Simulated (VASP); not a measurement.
# Al2SiO5 (Pnnm) in VASP: electric field gradients with r2SCAN

Aim: the electric field gradients of Al2SiO5 with r2SCAN.

Everything below comes from runs of VASP 6.6.1. Logs are shortened: lines on timing, memory, paths and dates and some standing lists are left out, and cuts for length are marked.

## 1. The cell of the first run

The structure is orthorhombic, space group Pnnm (No. 58). The conventional cell has a = 7.784 Å, b = 7.887 Å, c = 5.554 Å, α = 90.00°, β = 90.00°, γ = 90.00°. Within 2.4 Å of Al (site symmetry 2) lie 6 O at 1.83 to 2.07 Å. Al (site symmetry m) has 5 O at 1.81 to 1.89 Å within 2.4 Å. Within 2.2 Å of Si (site symmetry m) lie 4 O at 1.62 to 1.64 Å. O (site symmetry 1) has 1 Si at 1.63 Å and 2 Al at 1.81 to 2.07 Å within 2.2 Å. Within 2.3 Å of O (site symmetry m) lie 1 Si at 1.62 Å and 2 Al at 1.84 to 1.89 Å and 1 O at 2.24 Å. Within 2.8 Å of O (site symmetry m) lie 3 Al at 1.81 to 1.83 Å and 10 O at 2.48 to 2.78 Å and 1 Si at 2.67 Å. Within 2.2 Å of O (site symmetry m) lie 1 Si at 1.64 Å and 2 Al at 1.89 Å.

## 2. Electric field gradients, r2SCAN

Input file POSCAR:

```
Al2SiO5
1.0
    7.7836349400      0.0000000000      0.0000000000
    0.0000000000      7.8872226200      0.0000000000
    0.0000000000      0.0000000000      5.5541056700
Al Si O
8 4 20
Direct
    0.0000000000      0.0000000000      0.2420974000
    0.5000000000      0.5000000000      0.2579026000
    0.0000000000      0.0000000000      0.7579026000
    0.5000000000      0.5000000000      0.7420974000
    0.1299140700      0.6384128900      0.0000000000
    0.8700859300      0.3615871100      0.0000000000
    0.6299140700      0.8615871100      0.5000000000
    0.3700859300      0.1384128900      0.5000000000
    0.2458441700      0.2512596500      0.0000000000
    0.7541558300      0.7487403500      0.0000000000
    0.7458441700      0.2487403500      0.5000000000
    0.2541558300      0.7512596500      0.5000000000
    0.7293995800      0.3671137800      0.7398911100
    0.2706004200      0.6328862200      0.7398911100
    0.2293995800      0.1328862200      0.7601088900
    0.7706004200      0.8671137800      0.7601088900
    0.2706004200      0.6328862200      0.2601088900
    0.7293995800      0.3671137800      0.2601088900
    0.7706004200      0.8671137800      0.2398911100
    0.2293995800      0.1328862200      0.2398911100
    0.3973081000      0.9001019000      0.5000000000
    0.6026919000      0.0998981000      0.5000000000
    0.8973081000      0.5998981000      0.0000000000
    0.1026919000      0.4001019000      0.0000000000
    0.4228641600      0.3625577800      0.5000000000
    0.5771358400      0.6374422200      0.5000000000
    0.9228641600      0.1374422200      0.0000000000
    0.0771358400      0.8625577800      0.0000000000
    0.4246747100      0.3622194400      0.0000000000
    0.5753252900      0.6377805600      0.0000000000
    0.9246747100      0.1377805600      0.5000000000
    0.0753252900      0.8622194400      0.5000000000
```

Input file INCAR.step1:

```
SYSTEM = Al2SiO5
PREC = Accurate ; ENCUT = 520
ISMEAR = -1 ; SIGMA = 0.02
LREAL = Auto ; LASPH = .True.
NELM = 100 ; NBANDS = 102
GGA = PE ; ALGO = Normal
EDIFF = 1E-4 ; LWAVE = .True.
LCHARG = .False.
```

Input file INCAR.step2:

```
SYSTEM = Al2SiO5
PREC = Accurate ; ENCUT = 520
EDIFF = 1E-8 ; ISMEAR = -1
SIGMA = 0.02 ; LREAL = Auto
LASPH = .True. ; NELM = 100
ALGO = Normal ; ISIF = 2
LWAVE = .False. ; LCHARG = .False.
METAGGA = R2SCAN ; LMIXTAU = .True.
LEFG = .True. ; NBANDS = 102
ISTART = 1
```

Input file KPOINTS:

```
regular mesh
0
Gamma
  3 3 5
  0 0 0
```

Potentials or basis: VASP PAW PBE potentials, release 64 (Al, Si, O).

On the command line:

```bash
> cat potpaw_PBE.64/Al/POTCAR potpaw_PBE.64/Si/POTCAR potpaw_PBE.64/O/POTCAR > POTCAR
> cp INCAR.step1 INCAR
> mpirun -np 1 vasp_std > vasp.out
> cp INCAR.step2 INCAR
> mpirun -np 1 vasp_std > vasp.out
```

OUTCAR:

```text
SYSTEM = Al2SiO5
   PREC = Accurate
   ENCUT = 520
   EDIFF = 1E-8
   ISMEAR = -1
   LREAL = Auto
   LASPH = .True.
   NELM = 100
   ISIF = 2
   METAGGA = R2SCAN
   ISTART = 1

 ion  position               nearest neighbor table
   1  0.000  0.000  0.242-  27 1.83  28 1.83  31 1.89  32 1.89  19 2.07  20 2.07   3 2.69   3 2.86
                             9 3.07  10 3.07  11 3.13  12 3.13   5 3.31   6 3.31
   2  0.500  0.500  0.258-  25 1.83  26 1.83  29 1.89  30 1.89  17 2.07  18 2.07   4 2.69   4 2.86
                            12 3.07  11 3.07  10 3.13   9 3.13   8 3.31   7 3.31
   3  0.000  0.000  0.758-  27 1.83  28 1.83  31 1.89  32 1.89  15 2.07  16 2.07   1 2.69   1 2.86
                            10 3.07   9 3.07  12 3.13  11 3.13   6 3.31   5 3.31
   4  0.500  0.500  0.742-  25 1.83  26 1.83  29 1.89  30 1.89  13 2.07  14 2.07   2 2.69   2 2.86
                            11 3.07  12 3.07   9 3.13  10 3.13   7 3.31   8 3.31
   5  0.130  0.638  0.000-  14 1.81  17 1.81  28 1.81  23 1.84  24 1.89   6 2.98  10 3.05  12 3.07
                            12 3.07   9 3.18   1 3.31   3 3.31
   6  0.870  0.362  0.000-  13 1.81  18 1.81  27 1.81  24 1.84  23 1.89   5 2.98   9 3.05  11 3.07
                            11 3.07  10 3.18   1 3.31   3 3.31
   7  0.630  0.862  0.500-  16 1.81  19 1.81  26 1.81  21 1.84  22 1.89   8 2.98  12 3.05  10 3.07
                            10 3.07  11 3.18   2 3.31   4 3.31
   8  0.370  0.138  0.500-  15 1.81  20 1.81  25 1.81  22 1.84  21 1.89   7 2.98  11 3.05   9 3.07
                             9 3.07  12 3.18   2 3.31   4 3.31
   9  0.246  0.251  0.000-  24 1.62  20 1.63  15 1.63  29 1.64   6 3.05   3 3.07   1 3.07   8 3.07
[... 25 lines left out ...]
  31  0.925  0.138  0.500-  11 1.64   3 1.89   1 1.89
  32  0.075  0.862  0.500-  12 1.64   3 1.89   1 1.89

  LATTYP: Found a simple orthorhombic cell.
 ALAT       =     5.5541056700
 B/A-ratio  =     1.4014200310
 C/A-ratio  =     1.4200706808

  Lattice vectors:

 A1 = (   0.0000000000,   0.0000000000,   5.5541056700)
 A2 = (   7.7836349400,   0.0000000000,   0.0000000000)
 A3 = (   0.0000000000,   7.8872226200,   0.0000000000)

Analysis of symmetry for initial positions (statically):
=====================================================================
 Subroutine PRICEL returns:
 Original cell was already a primitive cell.

[... 1368 lines left out ...]
  FORCE on cell =-STRESS in cart. coord.  units (eV):
  Direction    XX          YY          ZZ          XY          YZ          ZX
  --------------------------------------------------------------------------------------
  -------------------------------------------------------------------------------------
  Total        0.4797560      0.7493885      0.7419712      0.0000000      0.0000000      0.0000000
  in kB        2.2542927      3.5212506      3.4863977      0.0000000      0.0000000      0.0000000
  external PRESSURE =       3.0873137 kB  Pullay stress =       0.0000000 kB

 VOLUME and BASIS-vectors are now :
 -----------------------------------------------------------------------------
  energy-cutoff  :      520.00
  volume of cell :      340.97
      direct lattice vectors                 reciprocal lattice vectors
     7.783634940  0.000000000  0.000000000     0.128474679  0.000000000  0.000000000
     0.000000000  7.887222620  0.000000000     0.000000000  0.126787343  0.000000000
     0.000000000  0.000000000  5.554105670     0.000000000  0.000000000  0.180046989

 POSITION                                       TOTAL-FORCE (eV/Angst)
 -----------------------------------------------------------------------------------
      0.00000      0.00000      1.34463         0.000000     -0.000000     -0.006000
      3.89182      3.94361      1.43242         0.000000     -0.000000      0.006000
      0.00000      0.00000      4.20947         0.000000     -0.000000      0.006000
      3.89182      3.94361      4.12169         0.000000     -0.000000     -0.006000
      1.01120      5.03530      0.00000         0.001014      0.000943      0.000000
      6.77243      2.85192      0.00000        -0.001014     -0.000943     -0.000000
[... 24 lines left out ...]
      7.19733      1.08671      2.77705         0.006343     -0.004297     -0.000000
      0.58630      6.80052      2.77705        -0.006343      0.004297      0.000000
 -----------------------------------------------------------------------------------
    total drift:                                0.000000     -0.000000     -0.000000

  FREE ENERGIE OF THE ION-ELECTRON SYSTEM (eV)
  ---------------------------------------------------
  free  energy   TOTEN  =      -311.8939730179 eV

  energy  without entropy=     -311.8939730179  energy(sigma->0) =     -311.89397302

 Electric field gradients (V/A^2)
---------------------------------------------------------------------
 ion       V_xx      V_yy      V_zz      V_xy      V_xz      V_yz
---------------------------------------------------------------------
   1      27.736    -3.766   -23.970    24.529     0.000    -0.000
   2      27.736    -3.766   -23.970   -24.529     0.000    -0.000
   3      27.736    -3.766   -23.970    24.529    -0.000    -0.000
   4      27.736    -3.766   -23.970   -24.529     0.000     0.000
   5      -3.437   -10.959    14.396     3.454     0.000    -0.000
   6      -3.437   -10.959    14.396     3.454    -0.000     0.000
[... 24 lines left out ...]
  31      -5.353     1.934     3.418   -58.220     0.000    -0.000
  32      -5.353     1.934     3.418   -58.220    -0.000     0.000
---------------------------------------------------------------------

 Electric field gradients after diagonalization (V/A^2)
 (convention: |V_zz| > |V_xx| > |V_yy|)
----------------------------------------------------------------------
 ion       V_xx      V_yy      V_zz     asymmetry (V_yy - V_xx)/ V_zz
----------------------------------------------------------------------
   1     -23.970   -17.166    41.136       0.165
   2     -23.970   -17.166    41.136       0.165
   3     -23.970   -17.166    41.136       0.165
   4     -23.970   -17.166    41.136       0.165
   5     -12.305    -2.092    14.396       0.709
   6     -12.305    -2.092    14.396       0.709
[... 24 lines left out ...]
  31      56.625     3.418   -60.043       0.886
  32      56.625     3.418   -60.043       0.886
----------------------------------------------------------------------

           NMR quadrupolar parameters

 Cq : quadrupolar parameter    Cq=e*Q*V_zz/h
 eta: asymmetry parameters     (V_yy - V_xx)/ V_zz
 Q  : nuclear electric quadrupole moment in mb (millibarn)
----------------------------------------------------------------------
 ion       Cq(MHz)       eta       Q (mb)
----------------------------------------------------------------------
   1       0.099       0.165       1.000
   2       0.099       0.165       1.000
   3       0.099       0.165       1.000
   4       0.099       0.165       1.000
   5       0.035       0.709       1.000
   6       0.035       0.709       1.000
[... 24 lines left out ...]
  31      -0.145       0.886       1.000
  32      -0.145       0.886       1.000
----------------------------------------------------------------------
```

OUTCAR.step1:

```text
SYSTEM = Al2SiO5
   PREC = Accurate
   ENCUT = 520
   ISMEAR = -1
   LREAL = Auto
   LASPH = .True.
   NELM = 100
[... 1457 lines left out ...]
      6.77243      2.85192      0.00000        -0.009200     -0.016801     -0.000000
[... 24 lines left out ...]
      7.19733      1.08671      2.77705         0.256687      0.007171     -0.000000
      0.58630      6.80052      2.77705        -0.256687     -0.007171     -0.000000
 -----------------------------------------------------------------------------------
    total drift:                                0.000000     -0.000000     -0.000000

  FREE ENERGIE OF THE ION-ELECTRON SYSTEM (eV)
  ---------------------------------------------------
  free  energy   TOTEN  =      -244.6444905795 eV

  energy  without entropy=     -244.6444905795  energy(sigma->0) =     -244.64449058
```

It took 16 min on 1 thread of Intel Xeon 6975P-C (Granite Rapids), shared host; peak memory 0.57 GiB.

What came out:

- Free energy: -311.8940 eV
- Pressure: 0.3 GPa
- Largest force: 0.027 eV/Å
- Band gap on the k mesh: 5.66 eV
- Largest electric field gradient by atom: Al +41.1, +14.4 (each value once); Si +18.4; O -68.8, +41.4, -48.0, -60.0 (each value once) V/Å²

Forces on the atoms (eV/Å):
```
Al   0.000  0.000 -0.006
Al   0.000  0.000  0.006
Al   0.000  0.000  0.006
Al   0.000  0.000 -0.006
Al   0.001  0.001  0.000
Al  -0.001 -0.001  0.000
Al   0.001 -0.001  0.000
Al  -0.001  0.001  0.000
Si   0.021 -0.006  0.000
Si  -0.021  0.006  0.000
Si   0.021  0.006  0.000
Si  -0.021 -0.006  0.000
O   -0.004  0.012  0.012
O    0.004 -0.012  0.012
O   -0.004 -0.012 -0.012
O    0.004  0.012 -0.012
O    0.004 -0.012 -0.012
O   -0.004  0.012 -0.012
O    0.004  0.012  0.012
O   -0.004 -0.012  0.012
O    0.006  0.026  0.000
O   -0.006 -0.026  0.000
O    0.006 -0.026  0.000
O   -0.006  0.026  0.000
O   -0.020 -0.001  0.000
O    0.020  0.001  0.000
O   -0.020  0.001  0.000
O    0.020 -0.001  0.000
O    0.006  0.004  0.000
O   -0.006 -0.004  0.000
O    0.006 -0.004  0.000
O   -0.006  0.004  0.000
```

Stress tensor (GPa, compression positive):
```
0.23 0.00 0.00
0.00 0.35 0.00
0.00 0.00 0.35
```

Electric field gradients, principal values (V/Å²):
| atom | least | middle | greatest (by size) |
| --- | --- | --- | --- |
| 1 Al | -17.166 | -23.970 | 41.136 |
| 2 Al | -17.166 | -23.970 | 41.136 |
| 3 Al | -17.166 | -23.970 | 41.136 |
| 4 Al | -17.166 | -23.970 | 41.136 |
| 5 Al | -2.092 | -12.305 | 14.396 |
| 6 Al | -2.092 | -12.305 | 14.396 |
| 7 Al | -2.092 | -12.305 | 14.396 |
| 8 Al | -2.092 | -12.305 | 14.396 |
| 9 Si | -4.130 | -14.229 | 18.358 |
| 10 Si | -4.130 | -14.229 | 18.358 |
| 11 Si | -4.130 | -14.229 | 18.358 |
| 12 Si | -4.130 | -14.229 | 18.358 |
| 13 O | 15.491 | 53.328 | -68.819 |
| 14 O | 15.491 | 53.328 | -68.819 |
| 15 O | 15.491 | 53.328 | -68.819 |
| 16 O | 15.491 | 53.328 | -68.819 |
| 17 O | 15.491 | 53.328 | -68.819 |
| 18 O | 15.491 | 53.328 | -68.819 |
| 19 O | 15.491 | 53.328 | -68.819 |
| 20 O | 15.491 | 53.328 | -68.819 |
| 21 O | -5.989 | -35.420 | 41.408 |
| 22 O | -5.989 | -35.420 | 41.408 |
| 23 O | -5.989 | -35.420 | 41.408 |
| 24 O | -5.989 | -35.420 | 41.408 |
| 25 O | 19.854 | 28.099 | -47.953 |
| 26 O | 19.854 | 28.099 | -47.953 |
| 27 O | 19.854 | 28.099 | -47.953 |
| 28 O | 19.854 | 28.099 | -47.953 |
| 29 O | 3.418 | 56.625 | -60.043 |
| 30 O | 3.418 | 56.625 | -60.043 |
| 31 O | 3.418 | 56.625 | -60.043 |
| 32 O | 3.418 | 56.625 | -60.043 |

Caveat: without QUAD_EFG the Cq values of the log hold for a quadrupole moment of 1 mb, not for the nuclei; the PAW data sets were made with another functional, which shifts forces and pressure a little. A k mesh can miss the band edges.
